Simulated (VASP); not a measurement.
# GaSi15 (a cell with a defect) in VASP: notebook

Runs on GaSi15 (a cell with a defect). Level: PBE. Tasks: relaxation of the atoms.

All numbers are computed with VASP 6.6.1; they aren't measurements. Logs are shortened: lines on timing, memory, paths and dates and some standing lists are left out, and cuts for length are marked.

## (1) The cell of the first run

The cell holds a defect, 32 atoms: a = 9.474 Å, b = 9.474 Å, c = 9.474 Å, α = 109.47°, β = 109.47°, γ = 109.47°.

## (2) Relaxation of the atoms, PBE

INCAR reads:

```
  PREC = Accurate
  ENCUT = 450
  EDIFF = 1E-7
  ISMEAR = -1
  SIGMA = 0.01
  LREAL = Auto
  LASPH = True
  NELM = 120
  ALGO = Normal
  ISIF = 2
  LWAVE = False
  LCHARG = False
  GGA = PE
  IBRION = 2
  NSW = 100
  EDIFFG = -0.03
  NELECT = 148.0
  GGA_COMPAT = False
  NELMIN = 4
```

KPOINTS reads:

```
Automatic mesh
0
Gamma
  1 1 1
  0.25 0.25 0.25
```

POSCAR reads:

```
GaSi15
1.0
   -5.4697269700      5.4697269700      5.4697269700
    5.4697269700     -5.4697269700      5.4697269700
    5.4697269700      5.4697269700     -5.4697269700
Si Ga
30 2
Direct
    0.0000000000      0.0000000000      0.2500000000
    0.0000000000      0.2500000000      0.0000000000
    0.0000000000      0.5000000000      0.7500000000
    0.0000000000      0.7500000000      0.5000000000
    0.2500000000      0.0000000000      0.0000000000
    0.2500000000      0.2500000000      0.7500000000
    0.2500000000      0.7500000000      0.2500000000
    0.5000000000      0.0000000000      0.7500000000
    0.5000000000      0.2500000000      0.5000000000
    0.5000000000      0.5000000000      0.2500000000
    0.5000000000      0.7500000000      0.0000000000
    0.7500000000      0.0000000000      0.5000000000
    0.7500000000      0.2500000000      0.2500000000
    0.7500000000      0.5000000000      0.0000000000
    0.7500000000      0.7500000000      0.7500000000
    0.0000000000      0.0000000000      0.5000000000
    0.0000000000      0.2500000000      0.2500000000
    0.0000000000      0.5000000000      0.0000000000
    0.0000000000      0.7500000000      0.7500000000
    0.2500000000      0.0000000000      0.2500000000
    0.2500000000      0.2500000000      0.0000000000
    0.2500000000      0.5000000000      0.7500000000
    0.2500000000      0.7500000000      0.5000000000
    0.5000000000      0.0000000000      0.0000000000
    0.5000000000      0.2500000000      0.7500000000
    0.5000000000      0.7500000000      0.2500000000
    0.7500000000      0.0000000000      0.7500000000
    0.7500000000      0.2500000000      0.5000000000
    0.7500000000      0.5000000000      0.2500000000
    0.7500000000      0.7500000000      0.0000000000
    0.2500000000      0.5000000000      0.5000000000
    0.5000000000      0.5000000000      0.5000000000
```

Potentials or basis: VASP PAW PBE potentials, release 64 (Si, Ga_d).

Command:

```console
cat potpaw_PBE.64/Si/POTCAR potpaw_PBE.64/Ga_d/POTCAR > POTCAR
mpirun -np 1 vasp_std > vasp.out
```

OUTCAR:

```text
PREC = Accurate
   ENCUT = 450
   EDIFF = 1E-7
   ISMEAR = -1
   LREAL = Auto
   LASPH = True
   NELM = 120
   ISIF = 2
   GGA = PE
   IBRION = 2
   NSW = 100
   EDIFFG = -0.03
   NELECT = 148.0
   NELMIN = 4

 ion  position               nearest neighbor table
   1  0.000  0.000  0.250-  16 2.37  17 2.37  20 2.37  30 2.37
   2  0.000  0.250  0.000-  17 2.37  18 2.37  21 2.37  27 2.37
   3  0.000  0.500  0.750-  18 2.37  19 2.37  22 2.37  28 2.37
   4  0.000  0.750  0.500-  16 2.37  19 2.37  23 2.37  29 2.37
   5  0.250  0.000  0.000-  19 2.37  20 2.37  21 2.37  24 2.37
   6  0.250  0.250  0.750-  16 2.37  21 2.37  22 2.37  25 2.37
[... 24 lines left out ...]
  31  0.250  0.500  0.500-  17 2.37  22 2.37  23 2.37  32 2.37
  32  0.500  0.500  0.500-   9 2.37  10 2.37  15 2.37  31 2.37

  LATTYP: Found a body centered cubic cell.
 ALAT       =    10.9394539400

  Lattice vectors:

 A1 = (  -5.4697269700,   5.4697269700,   5.4697269700)
 A2 = (   5.4697269700,  -5.4697269700,   5.4697269700)
 A3 = (   5.4697269700,   5.4697269700,  -5.4697269700)

Analysis of symmetry for initial positions (statically):
=====================================================================
 Subroutine PRICEL returns:
 Original cell was already a primitive cell.

 Routine SETGRP: Setting up the symmetry group for a
 body centered cubic supercell.

 Subroutine GETGRP returns: Found 12 space group operations
 (whereof  2 operations were pure point group operations)
 out of a pool of 48 trial point group operations.

The static configuration has the point symmetry C_1h.
 The point group associated with its full space group is D_3d.

Analysis of symmetry for dynamics (positions and initial velocities):
=====================================================================
 Subroutine PRICEL returns:
 Original cell was already a primitive cell.

 Routine SETGRP: Setting up the symmetry group for a
 body centered cubic supercell.

 Subroutine GETGRP returns: Found 12 space group operations
 (whereof  2 operations were pure point group operations)
 out of a pool of 48 trial point group operations.

The dynamic configuration has the point symmetry C_1h.
 The point group associated with its full space group is D_3d.

 Subroutine INISYM returns: Found 12 space group operations
 (whereof  2 operations are pure point group operations),
 and found     1 'primitive' translations

----------------------------------------------------------------------------------------

                                     Primitive cell

  volume of cell :     654.5713

  direct lattice vectors                    reciprocal lattice vectors
    -5.469726970  5.469726970  5.469726970     0.000000000  0.091412241  0.091412241
     5.469726970 -5.469726970  5.469726970     0.091412241  0.000000000  0.091412241
     5.469726970  5.469726970 -5.469726970     0.091412241  0.091412241  0.000000000

  length of vectors
     9.473845016  9.473845016  9.473845016     0.129276431  0.129276431  0.129276431

  position of ions in fractional coordinates (direct lattice)
     0.000000000  0.000000000  0.250000000
     0.000000000  0.250000000  0.000000000
     0.000000000  0.500000000  0.750000000
     0.000000000  0.750000000  0.500000000
     0.250000000  0.000000000  0.000000000
     0.250000000  0.250000000  0.750000000
[... 24 lines left out ...]
     0.250000000  0.500000000  0.500000000
     0.500000000  0.500000000  0.500000000

  ion indices of the primitive-cell ions
   primitive index   ion index
                 1           1
                 2           2
                 3           3
                 4           4
                 5           5
                 6           6
[... 24 lines left out ...]
                31          31
                32          32

----------------------------------------------------------------------------------------

 KPOINTS: Automatic mesh

Automatic generation of k-mesh.
 Grid dimensions read from file:
 generate k-points for:    1    1    1

 Generating k-lattice:

  Cartesian coordinates                     Fractional coordinates (reciprocal lattice)
     0.000000000  0.091412241  0.091412241     1.000000000  0.000000000  0.000000000
     0.091412241  0.000000000  0.091412241     0.000000000  1.000000000  0.000000000
     0.091412241  0.091412241  0.000000000     0.000000000  0.000000000  1.000000000

  Length of vectors
     0.129276431  0.129276431  0.129276431

  Shift w.r.t. Gamma in fractional coordinates (k-lattice)
     0.250000000  0.250000000  0.250000000

 Subroutine IBZKPT returns following result:
 ===========================================

 Found      1 irreducible k-points:

 Following reciprocal coordinates:
            Coordinates               Weight
  0.250000  0.250000  0.250000      2.000000
   k-points           NKPTS =      1   k-points in BZ     NKDIM =      1   number of bands    NBANDS=     91
   number of dos      NEDOS =    301   number of ions     NIONS =     32
   total plane-waves  NPLWV = 343000
   dimension x,y,z NGX =    70 NGY =   70 NGZ =   70
   dimension x,y,z NGXF=   140 NGYF=  140 NGZF=  140
   ions per type =              30   2
   NGX,Y,Z   is equivalent  to a cutoff of  12.28, 12.28, 12.28 a.u.
   NGXF,Y,Z  is equivalent  to a cutoff of  24.57, 24.57, 24.57 a.u.
 SYSTEM =  unknown system
   PREC   = accura    normal or accurate (medium, high low for compatibility)
   ISTART =      0    job   : 0-new  1-cont  2-samecut
   ICHARG =      2    charge: 1-file 2-atom 10-const
   ISPIN  =      1    spin polarized calculation?
   LNONCOLLINEAR =      F non collinear calculations
   LSORBIT =      F    spin-orbit coupling
   LASPH  =      T    aspherical Exc in radial PAW
   ENCUT  =  450.0 eV  33.07 Ry    5.75 a.u.  16.39 16.39 16.39*2*pi/ulx,y,z
   NELM   =    120;   NELMIN=  4; NELMDL= -5     # of ELM steps
   EDIFF  = 0.1E-06   stopping-criterion for ELM
   LREAL  =      T    real-space projection
   EDIFFG = -.3E-01   stopping-criterion for IOM
   NSW    =    100    number of steps for IOM
   IBRION =      2    ionic relax: 0-MD 1-quasi-New 2-CG
   NFREE  =      1    steps in history (QN), initial steepest desc. (CG)
   ISIF   =      2    stress and relaxation
   ISYM   =      2    0-nonsym 1-usesym 2-fastsym
   POTIM  = 0.5000    time-step for ionic-motion
   TEBEG  =    0.0;   TEEND  =   0.0 temperature during run
   PSTRESS=    0.0 pullay stress
   NELECT =     148.0000    total number of electrons
   NUPDOWN=      -1.0000    fix difference up-down
   EMIN   =  10.00;   EMAX   =-10.00  energy-range for DOS
   EFERMI =   0.00;   METHOD = LEGACY
   ISMEAR =    -1;   SIGMA  =   0.01  broadening in eV -4-tet -1-fermi 0-gaus
   EFERMI_NEDOS =   21; number of points for ismear=-14 and -15
   IALGO  =     38    algorithm
   IMIX   =      4    mixing-type and parameters
     AMIX     =   0.40;   BMIX     =  1.00
     AMIX_MAG =   1.60;   BMIX_MAG =  1.00
  volume/ion in A,a.u.               =      20.46       138.04
  Fermi-wavevector in a.u.,A,eV,Ry     =   0.997340  1.884699 13.533530  0.994686
  Thomas-Fermi vector in A             =   2.129489
   LORBIT       =      0    0 simple, 1 ext, 2 COOP (PROOUT), +10 PAW based schemes
   GGA     = PE    functional components
   LHFCALC =     F    Hartree Fock is set to
   AEXX    =    0.0000 exact exchange contribution
   IVDW    =     0    specifies the selected vdW correction
   LEPSILON=     F    determine dielectric tensor
   LRPA    =     F    only Hartree local field effects (RPA)
 conjugate gradient relaxation of ions
 non-spin polarized calculation
  energy-cutoff  :      450.00
  volume of cell :      654.57
 maximum number of plane-waves:     14240
 NGX is ok and might be reduce to    70
   NGX = 33   NGY = 33   NGZ = 33

--------------------------------------- Ionic step        1  -------------------------------------------

 number of electron     147.9999985 magnetization

 Free energy of the ion-electron system (eV)
  ---------------------------------------------------
  ext. energy  EPLUGINS =         0.00000000
  ---------------------------------------------------
  free energy    TOTEN  =      -153.20998221 eV

  energy without entropy =     -153.20998221  energy(sigma->0) =     -153.20998221

------------------------ aborting loop because EDIFF is reached ----------------------------------------

  FORCE on cell =-STRESS in cart. coord.  units (eV):
  Direction    XX          YY          ZZ          XY          YZ          ZX
  --------------------------------------------------------------------------------------
  -------------------------------------------------------------------------------------
  Total       24.3782336     24.3782336     24.3782336      0.0548772     -0.0548772      0.0548772
  in kB       59.6699784     59.6699784     59.6699784      0.1343216     -0.1343216      0.1343216
  external PRESSURE =      59.6699784 kB  Pullay stress =       0.0000000 kB
[... 315 lines left out ...]
  energy  without entropy=     -153.2592663690  energy(sigma->0) =     -153.25926637

--------------------------------------- Ionic step        6  -------------------------------------------

 number of electron     147.9999990 magnetization

 Free energy of the ion-electron system (eV)
  ---------------------------------------------------
  ext. energy  EPLUGINS =         0.00000000
  ---------------------------------------------------
  free energy    TOTEN  =      -153.26060167 eV

  energy without entropy =     -153.26060167  energy(sigma->0) =     -153.26060167

 E-fermi :   6.0299     XC(G=0):  -9.4210

 val. band max:        5.7400637220   @ k =   0.2500   0.2500   0.2500
 cond. band min:       6.8980235794   @ k =   0.2500   0.2500   0.2500
 fundamental gap:      1.1579598573
 Fermi energy:         6.0299315613

 k-point     1 :       0.2500    0.2500    0.2500
  band No.  band energies     occupation
      1      -8.4342      2.00000
      2      -8.3039      2.00000
      3      -8.3039      2.00000
      4      -8.2615      2.00000
      5      -8.2615      2.00000
      6      -8.2079      2.00000
[... 78 lines left out ...]
     85       7.2776      0.00000
     86       7.2776      0.00000
 [bands above 86 left out]

------------------------ aborting loop because EDIFF is reached ----------------------------------------

  FORCE on cell =-STRESS in cart. coord.  units (eV):
  Direction    XX          YY          ZZ          XY          YZ          ZX
  --------------------------------------------------------------------------------------
  -------------------------------------------------------------------------------------
  Total       24.4329474     24.4329474     24.4329474     -0.0200475      0.0200475     -0.0200475
  in kB       59.8039000     59.8039000     59.8039000     -0.0490697      0.0490697     -0.0490697
  external PRESSURE =      59.8039000 kB  Pullay stress =       0.0000000 kB
[... 47 lines left out ...]
  FREE ENERGIE OF THE ION-ELECTRON SYSTEM (eV)
  ---------------------------------------------------
  free  energy   TOTEN  =      -153.2606016745 eV

  energy  without entropy=     -153.2606016745  energy(sigma->0) =     -153.26060167

 reached required accuracy - stopping structural energy minimisation
```

Run time: 20 min. Hardware: 1 thread of Intel Xeon 8259CL, shared host; peak memory 0.75 GiB.

What came out:

| Property | Result |
| --- | --- |
| Free energy | -153.2606 eV |
| Energy gained by relaxing | 1.6 meV/atom |
| Ionic steps | 6 |
| Largest force after relaxing | 0.014 eV/Å |

Forces in eV/Å, atoms in the order of the input:
```
Si   0.005 -0.008  0.011
Si   0.005  0.011 -0.008
Si   0.009  0.002 -0.009
Si   0.009 -0.009  0.002
Si   0.010  0.004  0.004
Si   0.008 -0.005  0.011
Si   0.008  0.011 -0.005
Si  -0.011 -0.008 -0.005
Si  -0.001  0.001  0.014
Si  -0.001  0.014  0.001
Si  -0.011 -0.005 -0.008
Si  -0.004  0.004 -0.010
Si  -0.002 -0.009 -0.009
Si  -0.004 -0.010  0.004
Si  -0.014  0.001  0.001
Si   0.004 -0.004  0.010
Si   0.014 -0.001 -0.001
Si   0.004  0.010 -0.004
Si   0.002  0.009  0.009
Si   0.011  0.008  0.005
Si   0.011  0.005  0.008
Si   0.001 -0.014 -0.001
Si   0.001 -0.001 -0.014
Si  -0.010 -0.004 -0.004
Si  -0.008 -0.011  0.005
Si  -0.008  0.005 -0.011
Si  -0.005  0.008 -0.011
Si  -0.009  0.009 -0.002
Si  -0.009 -0.002  0.009
Si  -0.005 -0.011  0.008
Ga  -0.008  0.008  0.008
Ga   0.008 -0.008 -0.008
```

Step by step:
| step | energy change (eV) | largest force (eV/Å) | pressure (GPa) |
| --- | --- | --- | --- |
| 1 | 0.0000 | 0.2832 | 5.97 |
| 2 | -0.0371 | 0.1225 | 5.98 |
| 3 | -0.0383 | 0.1068 | 5.98 |
| 4 | -0.0459 | 0.0722 | 5.98 |
| 5 | -0.0493 | 0.0450 | 5.98 |
| 6 | -0.0506 | 0.0144 | 5.98 |

Final structure:
```yaml
crystal:
  lattice:
    - [-5.46973, 5.46973, 5.46973]
    - [5.46973, -5.46973, 5.46973]
    - [5.46973, 5.46973, -5.46973]
  atoms:
    - { symbol: Si, position: [0.99873, 0.99944, 0.24922] }
    - { symbol: Si, position: [0.99873, 0.24922, 0.99944] }
    - { symbol: Si, position: [0.00019, 0.50000, 0.75227] }
    - { symbol: Si, position: [0.00019, 0.75227, 0.50000] }
    - { symbol: Si, position: [0.25114, 0.00073, 0.00073] }
    - { symbol: Si, position: [0.24951, 0.25021, 0.75078] }
    - { symbol: Si, position: [0.24951, 0.75078, 0.25021] }
    - { symbol: Si, position: [0.49930, 0.00056, 0.74979] }
    - { symbol: Si, position: [0.50150, 0.24750, 0.50000] }
    - { symbol: Si, position: [0.50150, 0.50000, 0.24750] }
    - { symbol: Si, position: [0.49930, 0.74979, 0.00056] }
    - { symbol: Si, position: [0.75042, 0.99927, 0.50000] }
    - { symbol: Si, position: [0.74791, 0.24773, 0.24773] }
    - { symbol: Si, position: [0.75042, 0.50000, 0.99927] }
    - { symbol: Si, position: [0.75400, 0.75250, 0.75250] }
    - { symbol: Si, position: [0.99958, 0.00073, 0.50000] }
    - { symbol: Si, position: [0.99600, 0.24750, 0.24750] }
    - { symbol: Si, position: [0.99958, 0.50000, 0.00073] }
    - { symbol: Si, position: [0.00209, 0.75227, 0.75227] }
    - { symbol: Si, position: [0.25070, 0.99944, 0.25021] }
    - { symbol: Si, position: [0.25070, 0.25021, 0.99944] }
    - { symbol: Si, position: [0.24850, 0.50000, 0.75250] }
    - { symbol: Si, position: [0.24850, 0.75250, 0.50000] }
    - { symbol: Si, position: [0.49886, 0.99927, 0.99927] }
    - { symbol: Si, position: [0.50049, 0.24922, 0.74979] }
    - { symbol: Si, position: [0.50049, 0.74979, 0.24922] }
    - { symbol: Si, position: [0.75127, 0.00056, 0.75078] }
    - { symbol: Si, position: [0.74981, 0.24773, 0.50000] }
    - { symbol: Si, position: [0.74981, 0.50000, 0.24773] }
    - { symbol: Si, position: [0.75127, 0.75078, 0.00056] }
    - { symbol: Ga, position: [0.24834, 0.50000, 0.50000] }
    - { symbol: Ga, position: [0.50166, 0.50000, 0.50000] }
```

Caveat: the k points lie up to 0.81 Å⁻¹ apart, too coarse for converged energies, forces and pressures; the cell carries a net charge on a neutralising background, which shifts energy and pressure; the cell is charged against a uniform background, so pressure and absolute levels hang on convention.

## (3) Relaxation of the atoms, PBE

INCAR reads:

```
ALGO = Normal
EDIFF = 1E-7
EDIFFG = -0.03
ENCUT = 450
GGA = PE
GGA_COMPAT = F
IBRION = 2
ISIF = 2
ISMEAR = -1
LASPH = T
LCHARG = F
LREAL = Auto
LWAVE = F
NELECT = 147.0
NELM = 120
NELMIN = 4
NSW = 100
PREC = Accurate
SIGMA = 0.01
```

KPOINTS is that of step 2.

POSCAR is that of step 2.

Potentials or basis: VASP PAW PBE potentials, release 64 (Si, Ga_d).

Command:

```console
cat potpaw_PBE.64/Si/POTCAR potpaw_PBE.64/Ga_d/POTCAR > POTCAR
mpirun -np 1 vasp_std > vasp.out
```

Wall time 20 min (1 thread of Intel Xeon 8259CL, shared host); peak memory 0.76 GiB.

The run converged. Its results:

- Free energy: -159.0224 eV
- Energy gained by relaxing: 5.5 meV/atom
- Ionic steps: 6
- Largest force after relaxing: 0.021 eV/Å

Forces on the atoms (eV/Å):
```
Si  -0.003 -0.001 -0.013
Si  -0.003 -0.013 -0.001
Si   0.013 -0.010 -0.013
Si   0.013 -0.013 -0.010
Si  -0.008  0.007  0.007
Si   0.001  0.003 -0.013
Si   0.001 -0.013  0.003
Si   0.013 -0.001  0.003
Si  -0.007  0.007 -0.005
Si  -0.007 -0.005  0.007
Si   0.013  0.003 -0.001
Si  -0.007  0.007  0.008
Si   0.010 -0.013 -0.013
Si  -0.007  0.008  0.007
Si   0.005  0.007  0.007
Si   0.007 -0.007 -0.008
Si  -0.005 -0.007 -0.007
Si   0.007 -0.008 -0.007
Si  -0.010  0.013  0.013
Si  -0.013  0.001 -0.003
Si  -0.013 -0.003  0.001
Si   0.007  0.005 -0.007
Si   0.007 -0.007  0.005
Si   0.008 -0.007 -0.007
Si  -0.001  0.013 -0.003
Si  -0.001 -0.003  0.013
Si   0.003  0.001  0.013
Si  -0.013  0.013  0.010
Si  -0.013  0.010  0.013
Si   0.003  0.013  0.001
Ga  -0.010  0.010  0.010
Ga   0.010 -0.010 -0.010
```

Step by step:
| step | energy change (eV) | largest force (eV/Å) | pressure (GPa) |
| --- | --- | --- | --- |
| 1 | 0.0000 | 1.0913 | 3.66 |
| 2 | -0.1244 | 0.3556 | 3.67 |
| 3 | -0.1421 | 0.2187 | 3.69 |
| 4 | -0.1715 | 0.0704 | 3.69 |
| 5 | -0.1731 | 0.0745 | 3.69 |
| 6 | -0.1764 | 0.0209 | 3.70 |

Final structure:
```
CELL_PARAMETERS angstrom
-5.46973 5.46973 5.46973
5.46973 -5.46973 5.46973
5.46973 5.46973 -5.46973
ATOMIC_POSITIONS crystal
Si 0.99889 0.99824 0.24922
Si 0.99889 0.24922 0.99824
Si 0.00005 0.50000 0.75165
Si 0.00005 0.75165 0.50000
Si 0.25096 0.00100 0.00100
Si 0.24967 0.24903 0.75078
Si 0.24967 0.75078 0.24903
Si 0.50065 0.00176 0.75097
Si 0.49803 0.24426 0.50000
Si 0.49803 0.50000 0.24426
Si 0.50065 0.75097 0.00176
Si 0.74996 0.99900 0.50000
Si 0.74840 0.24835 0.24835
Si 0.74996 0.50000 0.99900
Si 0.75376 0.75574 0.75574
Si 0.00004 0.00100 0.50000
Si 0.99624 0.24426 0.24426
Si 0.00004 0.50000 0.00100
Si 0.00160 0.75165 0.75165
Si 0.24935 0.99824 0.24903
Si 0.24935 0.24903 0.99824
Si 0.25197 0.50000 0.75574
Si 0.25197 0.75574 0.50000
Si 0.49904 0.99900 0.99900
Si 0.50033 0.24922 0.75097
Si 0.50033 0.75097 0.24922
Si 0.75111 0.00176 0.75078
Si 0.74995 0.24835 0.50000
Si 0.74995 0.50000 0.24835
Si 0.75111 0.75078 0.00176
Ga 0.23907 0.50000 0.50000
Ga 0.51093 0.50000 0.50000
```

Levels at points of the mesh, in eV from the Fermi level:
| k point | band 70 | band 71 | band 72 | band 73 | band 74 | band 75 | band 76 | band 77 |
| --- | --- | --- | --- | --- | --- | --- | --- | --- |
| (0.25, 0.25, 0.25) | -0.93 | -0.93 | -0.49 | -0.49 | 0.00 | 1.19 | 1.20 | 1.20 |

Caveat: the k points lie up to 0.81 Å⁻¹ apart, too coarse for converged energies and pressures of a metal; the cell carries a net charge on a neutralising background, which shifts energy and pressure; the cell is charged against a uniform background, so pressure and absolute levels hang on convention; an odd number of electrons without spin polarisation forces a metal; a magnetic or distorted state may lie lower.
